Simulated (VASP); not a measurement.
The system is CdPd.

```xyz
2
Lattice="3.0373 0.0000 0.0000 0.0000 3.0373 0.0000 0.0000 0.0000 3.6935" Properties=species:S:1:pos:R:3 pbc="T T T"
Cd    0.0000    0.0000    0.0000
Pd    1.5186    1.5186    1.8467
```

The cell comes from a database or a generator and needn't be the stable form of this composition.

```yaml
Program: VASP 6.6.1
Task: relaxation of cell and atoms
Functional: PBE
Potentials_or_basis: VASP PAW PBE potentials, release 64 (Cd, Pd)
Cutoff: 600 eV
k_mesh: 6 × 6 × 6
Occupations: gaussian, width 0.1 eV
Spin: no spin polarisation
```

At the start: pressure 3.8 GPa; volume 17.04 Å³/atom.

Q: How do energy, volume and symmetry change on relaxing?

A: Over 5 steps the energy falls by 7.4 meV/atom and the volume is 17.57 Å³/atom (+3.1 %); space group P4/mmm (No. 123, to 0.05 Å).

Step by step:
```tsv
step	energy change (eV)	largest force (eV/Å)	pressure (GPa)	volume (Å³)
1	0.0000	0.0000	3.80	34.07
2	-0.0054	0.0000	-2.77	36.10
3	-0.0133	0.0000	-0.11	35.19
4	-0.0142	0.0000	-0.09	35.18
5	-0.0149	0.0000	-0.01	35.14
```

Final structure:
```yaml
crystal:
  lattice:
    - [3.04257, 0.00000, 0.00000]
    - [0.00000, 3.04257, 0.00000]
    - [0.00000, 0.00000, 3.79544]
  atoms:
    - { symbol: Cd, position: [0.00000, 0.00000, 0.00000] }
    - { symbol: Pd, position: [0.50000, 0.50000, 0.50000] }
```

The PBE cell relaxation behind this (2 atoms in its input) took 30 s (wall time) on one MPI rank of Intel Xeon Platinum 8488C (Sapphire Rapids). The command was `mpirun -np 1 vasp_std > vasp.out`. The host was shared with other jobs, which can slow a run.
